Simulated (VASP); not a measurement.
# CaS (Oldhamite): Ca into a neighbouring Ca vacancy, part 2 of 4

Aim: the barrier for one hop in CaS (Oldhamite): Ca into a neighbouring Ca vacancy. The start is a cell from a database of measured crystal structures.

VASP 6.6.1; PBE; plane waves and PAW (Ca_pv, S).

So far. Step 2 (Relax the host): The run ended after 2 ionic steps, 0.001 eV below its first step, once forces and stress met EDIFFG = -0.02.

The database entry behind the starting cell differs from later determinations by our own check (0.1 to 0.3 % short, probably kX units), so it need not match the best structure at ambient conditions.

## 3. Relax the start

System of this step: Ca7S8 (Oldhamite). The cell holds 15 atoms: 7 Ca and 8 S. Its edges and angles: a = 8.075 Å, b = 8.075 Å, c = 8.075 Å, α = 60.0°, β = 60.0°, γ = 60.0°. It derives from CaS (Oldhamite). Nearest the centre at fractional (0.000, 0.000, 0.250): S10 at 2.03 Å, Ca1 at 2.04 Å, S12 at 2.04 Å, Ca2 at 3.49 Å, S15 at 3.49 Å, Ca3 at 3.50 Å, Ca5 at 3.50 Å, Ca4 at 3.50 Å.

A path needs two true minima; the start is relaxed with symmetry off.

File INCAR:

```
SYSTEM = Ca7S8
PREC = Normal
ENCUT = 280
EDIFF = 1E-05
NELM = 120
ISMEAR = 0
SIGMA = 0.05
LREAL = Auto
ALGO = Fast
GGA = PE
NBANDS = 67
LORBIT = 11
LWAVE = .FALSE.
LCHARG = .FALSE.
NCORE = 3
IBRION = 2
NSW = 60
ISIF = 2
EDIFFG = -0.05
POTIM = 0.4
MAXMIX = 40
ISYM = 0
```

File POSCAR:

```
Ca7S8
1.0
    0.0000000000      5.7099766538      5.7099766538
    5.7099766538      0.0000000000      5.7099766538
    5.7099766538      5.7099766538      0.0000000000
Ca S
7 8
Direct
    0.0014123894     -0.0002549868      0.5014654443
    0.0046495596      0.4969139304     -0.0014784227
    0.0025965846      0.4986803817      0.4994388637
    0.5004921259      0.0014228136     -0.0003925730
    0.5001601142     -0.0018488052      0.4992692707
    0.4985086089      0.5004670200      0.0016305234
    0.5009332059      0.4990953132      0.4981659419
    0.2545120868      0.2490141073      0.2500205545
    0.2511337650      0.2482540711      0.7422496993
    0.2514941486      0.7492670522      0.2492541662
    0.2436821729      0.7549952122      0.7524228173
    0.7487162728      0.2536062004      0.2535488958
    0.7483071664      0.2522794026      0.7459202175
    0.7464630454      0.7511438567      0.2492379806
    0.7482995063      0.7513562892      0.7483913676
```

File KPOINTS:

```
Automatic mesh
0
Gamma
2 2 2
0 0 0
```

The projector-augmented-wave data sets are Ca_pv and S (PBE family, release 64).

Run with:

```console
mpirun -np 3 vasp_std
```

The log of the run:

```text
[banner, memory and clock lines left out]
running    3 mpi-ranks, on    1 nodes
 distrk:  each k-point on    3 cores,    1 groups
 distr:  one band on    3 cores,    1 groups

 POSCAR found type information on POSCAR CaS
 POSCAR found :  2 types and      15 ions
 LDA part: xc-table for (Slater+PW92), standard interpolation
 POSCAR, INCAR and KPOINTS ok, starting setup
 FFT: planning ... GRIDC
 FFT: planning ... GRID_SOFT
 FFT: planning ... GRID
 WAVECAR not read
 entering main loop
       N       E                     dE             d eps       ncg     rms          rms(c)
DAV:   1     0.115749283616E+04    0.11575E+04   -0.24466E+04  1219   0.155E+03
DAV:   2     0.251747207898E+03   -0.90575E+03   -0.88038E+03  1072   0.471E+02
DAV:   3    -0.392477673239E+02   -0.29099E+03   -0.28454E+03  1376   0.210E+02
DAV:   4    -0.739440789948E+02   -0.34696E+02   -0.34283E+02  1541   0.790E+01
DAV:   5    -0.749141672019E+02   -0.97009E+00   -0.96579E+00  1696   0.169E+01    0.105E+01
RMM:   6    -0.736074980650E+02    0.13067E+01   -0.34941E+00  1523   0.507E+00    0.690E+00
RMM:   7    -0.737267753405E+02   -0.11928E+00   -0.23975E+00  1459   0.444E+00    0.381E+00
RMM:   8    -0.737285295388E+02   -0.17542E-02   -0.24484E-01  1694   0.212E+00    0.290E+00
RMM:   9    -0.737464136874E+02   -0.17884E-01   -0.29871E-01  1533   0.224E+00    0.105E+00
RMM:  10    -0.737280243739E+02    0.18389E-01   -0.44116E-02  1649   0.878E-01    0.848E-01
RMM:  11    -0.737205775115E+02    0.74469E-02   -0.20151E-02  1519   0.594E-01    0.234E-01
RMM:  12    -0.737208996052E+02   -0.32209E-03   -0.53365E-03  1735   0.253E-01    0.127E-01
RMM:  13    -0.737216216494E+02   -0.72204E-03   -0.11666E-03  1620   0.130E-01    0.790E-02
RMM:  14    -0.737216431790E+02   -0.21530E-04   -0.48704E-04  1574   0.729E-02    0.810E-02
RMM:  15    -0.737216401303E+02    0.30487E-05   -0.97027E-05  1342   0.416E-02
   1 F= -.73721640E+02 E0= -.73708252E+02  d E =-.737216E+02
 curvature:   0.00 expect dE= 0.000E+00 dE for cont linesearch  0.000E+00
 trial: gam= 0.00000 g(F)=  0.374E-01 g(S)=  0.000E+00 ort = 0.000E+00 (trialstep = 0.100E+01)
 search vector abs. value=  0.374E-01
 bond charge predicted
       N       E                     dE             d eps       ncg     rms          rms(c)
DAV:   1    -0.737439539670E+02   -0.22311E-01   -0.15866E+00  1504   0.507E+00    0.672E-01
RMM:   2    -0.737530258122E+02   -0.90718E-02   -0.10397E-01  1486   0.161E+00    0.180E-01
RMM:   3    -0.737551679996E+02   -0.21422E-02   -0.25510E-02  1663   0.675E-01    0.175E-01
RMM:   4    -0.737553735682E+02   -0.20557E-03   -0.38586E-03  1742   0.259E-01    0.181E-01
WARNING in EDDRMM: call to ZHEGV failed, returncode =   8  4     38
RMM:   5    -0.737553143102E+02    0.59258E-04   -0.55170E-04  1676   0.978E-02    0.110E-01
RMM:   6    -0.737553076155E+02    0.66947E-05   -0.56007E-04  1577   0.669E-02    0.264E-02
RMM:   7    -0.737552993611E+02    0.82544E-05   -0.52181E-05  1205   0.345E-02
   2 F= -.73755299E+02 E0= -.73741898E+02  d E =-.336592E-01
[...]
WARNING in EDDRMM: call to ZHEGV failed, returncode =   6  3     34
[...]
3 F= -.73811077E+02 E0= -.73797662E+02  d E =-.894364E-01
[...]
WARNING in EDDRMM: call to ZHEGV failed, returncode =   8  4     51
WARNING in EDDRMM: call to ZHEGV failed, returncode =   8  4     42
[...]
4 F= -.73814097E+02 E0= -.73800696E+02  d E =-.924569E-01
[...]
5 F= -.73817170E+02 E0= -.73803758E+02  d E =-.307348E-02
 trial-energy change:   -0.003073  1 .order   -0.003112   -0.004087   -0.002136
 step:   3.7434(harm=  3.7434)  dis= 0.00990  next Energy=   -73.818379 (dE=-0.428E-02)
 bond charge predicted
       N       E                     dE             d eps       ncg     rms          rms(c)
DAV:   1    -0.738140316253E+02    0.31397E-02   -0.40331E-01  1439   0.369E+00    0.334E-01
RMM:   2    -0.738169575563E+02   -0.29259E-02   -0.32165E-02  1548   0.960E-01    0.225E-01
RMM:   3    -0.738182195570E+02   -0.12620E-02   -0.11165E-02  1694   0.408E-01    0.216E-01
WARNING in EDDRMM: call to ZHEGV failed, returncode =   8  4     37
RMM:   4    -0.738183610315E+02   -0.14147E-03   -0.17600E-03  1711   0.156E-01    0.128E-01
WARNING in EDDRMM: call to ZHEGV failed, returncode =   6  3     42
RMM:   5    -0.738183683088E+02   -0.72773E-05   -0.24156E-04  1520   0.593E-02    0.101E-01
RMM:   6    -0.738183739104E+02   -0.56016E-05   -0.47588E-05   960   0.316E-02
   6 F= -.73818374E+02 E0= -.73804954E+02  d E =-.427689E-02
 curvature:  -2.01 expect dE=-0.400E-03 dE for cont linesearch -0.833E-06
 trial: gam= 0.08254 g(F)=  0.199E-03 g(S)=  0.000E+00 ort =-0.319E-04 (trialstep = 0.218E+01)
 search vector abs. value=  0.211E-03
 reached required accuracy - stopping structural energy minimisation
```

The job ended after 1.9 min (3 MPI ranks of AMD EPYC 7R43, shared host; peak memory 0.37 GiB).

OUTCAR, selected parts (step 3):

```text
 Found      8 irreducible k-points:

   k-points           NKPTS =      8   k-points in BZ     NKDIM =      8   number of bands    NBANDS=     67

   dimension x,y,z NGX =    36 NGY =   36 NGZ =   36
   dimension x,y,z NGXF=    72 NGYF=   72 NGZF=   72

   ENCUT  =  280.0 eV  20.58 Ry    4.54 a.u.  11.02 11.02 11.02*2*pi/ulx,y,z

   NELECT =     104.0000    total number of electrons

 E-fermi :   1.9989

 k-point     1 :       0.0000    0.0000    0.0000
  band No.  band energies     occupation
    ...
     46       1.4966      2.00000
     47       1.4972      2.00000
     48       1.4977      2.00000
     49       1.6383      2.00000
     50       1.6435      2.00000
     51       2.2826      0.00000
     52       2.2830      0.00000
     53       2.2834      0.00000
     54       4.9511      0.00000
     55       4.9519      0.00000
    ...

 k-point     2 :       0.5000    0.0000    0.0000
  band No.  band energies     occupation
    ...
     49       1.3326      2.00000
     50       1.5739      2.00000
     51       1.5758      2.00000
     52       2.0092      0.77186
     53       2.0111      0.73165
     54       6.1646      0.00000
     55       6.2045      0.00000
     56       6.2048      0.00000
     57       6.2167      0.00000
     58       6.3640      0.00000
    ...

  Total       -1.0994324     -0.9821568     -1.0500708     -0.0028381      0.0026478     -0.0045925
  in kB       -4.7309257     -4.2262815     -4.5185196     -0.0122123      0.0113937     -0.0197617
  external PRESSURE =      -4.4919089 kB  Pullay stress =       0.0000000 kB

  energy-cutoff  :      280.00
  volume of cell :      372.33
      direct lattice vectors                 reciprocal lattice vectors
     0.000000000  5.709976654  5.709976654    -0.087566032  0.087566032  0.087566032
     5.709976654  0.000000000  5.709976654     0.087566032 -0.087566032  0.087566032
     5.709976654  5.709976654  0.000000000     0.087566032  0.087566032 -0.087566032

 POSITION                                       TOTAL-FORCE (eV/Angst)
 -----------------------------------------------------------------------------------
      2.85789      2.85454      0.00539        -0.001818      0.002060     -0.018453
      8.55412      5.71099      2.85278         0.009443     -0.018250      0.006047
      5.70131      2.84546      2.85895         0.021700      0.013943     -0.001055
      5.70414      8.55819      2.85939        -0.008495      0.006518     -0.003424
      8.55360      5.70741      8.56919         0.013890      0.015012     -0.006465
      8.56664      8.56608      5.71288        -0.004257     -0.008585      0.012025
      5.71827      5.70102      5.70867        -0.024202      0.011193      0.007675
      2.84737      2.85365      2.85992         0.009039      0.001945     -0.006356
      5.70031      5.70453      2.93020         0.005068     -0.004888     -0.004042
      5.71403      2.92650      5.71415        -0.009390     -0.012498     -0.001501
      8.49961      5.71001      5.70795        -0.011637     -0.003990      0.015022
      2.93470      5.71190      5.71291        -0.008820     -0.010159     -0.006782
      5.71284      8.47543      5.71433        -0.006588      0.022997     -0.003848
      5.69964      5.70404      8.48788         0.011613     -0.001294      0.010795
      8.55827      8.56569      8.56797         0.004454     -0.014004      0.000361
 -----------------------------------------------------------------------------------
    total drift:                                0.004144     -0.007665      0.000758

  FREE ENERGIE OF THE ION-ELECTRON SYSTEM (eV)
  ---------------------------------------------------
  free  energy   TOTEN  =       -73.8183739104 eV

  energy  without entropy=      -73.7915343465  energy(sigma->0) =      -73.80495413

 total charge
# of ion       s       p       d       tot
------------------------------------------
    1        0.190   6.172   0.477   6.839
    2        0.190   6.172   0.479   6.841
    3        0.190   6.172   0.477   6.838
    4        0.190   6.172   0.477   6.839
    5        0.190   6.171   0.476   6.837
    6        0.190   6.172   0.477   6.839
    7        0.227   6.195   0.617   7.038
    8        1.316   2.476   0.000   3.792
    9        1.330   2.418   0.000   3.747
   10        1.329   2.418   0.000   3.748
   11        1.330   2.417   0.000   3.747
   12        1.329   2.418   0.000   3.748
   13        1.329   2.419   0.000   3.748
   14        1.329   2.418   0.000   3.748
   15        1.316   2.474   0.000   3.790
--------------------------------------------------
tot         11.975  62.684   3.480  78.139

[... 1 part as in an earlier step ...]

[... 7 further parts left out ...]
```

CONTCAR:

```
Ca7S8
   1.00000000000000
     0.0000000000000000    5.7099766538000001    5.7099766538000001
     5.7099766538000001    0.0000000000000000    5.7099766538000001
     5.7099766538000001    5.7099766538000001    0.0000000000000000
  Ca              S
     7     8
Direct
     0.0001784207549755    0.0007646867615524    0.4997429443094692
     0.0008449105940174    0.4987685786160759    0.9993323513711680
     0.0002717186093277    0.5004218373178793    0.4980594821152872
     0.5003041230334712    0.0004673901094754    0.9985097990283853
     0.5011403557376064    0.9995987249412174    0.4984102113754300
     0.5002056605155382    0.5003027151775360    0.9999898231869822
     0.4983748100210049    0.5013955824589857    0.5000565313534334
     0.2509818481872311    0.2498824065081701    0.2487829453313845
     0.2569562682913014    0.2562160659347996    0.7420906019737366
     0.2562724636842968    0.7444585316057758    0.2562516218668971
     0.2555488589083507    0.7440970612963219    0.7444569125471802
     0.7434443737763615    0.2570686875638906    0.2568917399266680
     0.7422900485423661    0.2584719714655524    0.7420300875130448
     0.7436339989865782    0.7428651046442960    0.2553254639770792
     0.7509128930575750    0.7496125141984662    0.7492142312238468
```

Step by step:

```csv
step,energy less that of the first step (eV),largest force (eV/Å)
1,0.0000,0.4986
2,-0.0337,0.4238
3,-0.0894,0.1659
4,-0.0925,0.0933
5,-0.0955,0.0593
6,-0.0967,0.0277
```

The atoms that moved most (Å):

```csv
atom,dx,dy,dz,length
S11,-0.108,0.022,0.006,0.110
S9,0.045,0.032,0.079,0.096
S10,0.012,0.067,0.000,0.068
S14,-0.013,0.019,-0.063,0.067
S13,0.013,-0.057,0.001,0.058
S12,0.039,-0.011,-0.010,0.042
S8,-0.002,-0.027,-0.015,0.031
Ca2,0.015,-0.017,-0.011,0.025
```

Final coordinates:

```xyz
15
Lattice="0.0000 5.7100 5.7100 5.7100 0.0000 5.7100 5.7100 5.7100 0.0000" Properties=species:S:1:pos:R:3 pbc="T T T"
Ca    2.8579    2.8545    0.0054
Ca    2.8441    0.0010    2.8528
Ca    5.7013    2.8455    2.8589
Ca   -0.0058    2.8482    2.8594
Ca    2.8436    5.7074    2.8592
Ca    2.8567    2.8561    5.7129
Ca    5.7183    5.7010    5.7087
S     2.8474    2.8536    2.8599
S     5.7003    5.7045    2.9302
S     5.7140    2.9265    5.7142
S     8.4996    5.7100    5.7080
S     2.9347    5.7119    5.7129
S     5.7128    8.4754    5.7143
S     5.6996    5.7040    8.4879
S     8.5583    8.5657    8.5680
```

This step gave:

```
electronic cycles                               : 55
electrons                                       : 104
free energy (TOTEN)                             : -73.8184 eV
energy at zero smearing                         : -73.8050 eV
Fermi energy                                    : 1.999 eV
labelled metallic, from the levels on this mesh : yes
```

The run ended after 6 ionic steps, 0.097 eV below its first step, once the forces on the free atoms met EDIFFG = -0.05.

[end of part 2 of 4]

[Lines on the potential files, build, host, timing and source positions are cut from VASP's logs without a mark.]

[Logs are printed without paths, hosts, clocks, repeated set-up lines and the standing remarks that a program may print on its own settings, such as how far it seeks lower states.]

[Hosts, paths, dates, database ids (printed as entryN), source tags and the programs' standing remarks are cut or masked in the printed files.]

[Runs that stopped without an error message from VASP are left out.]
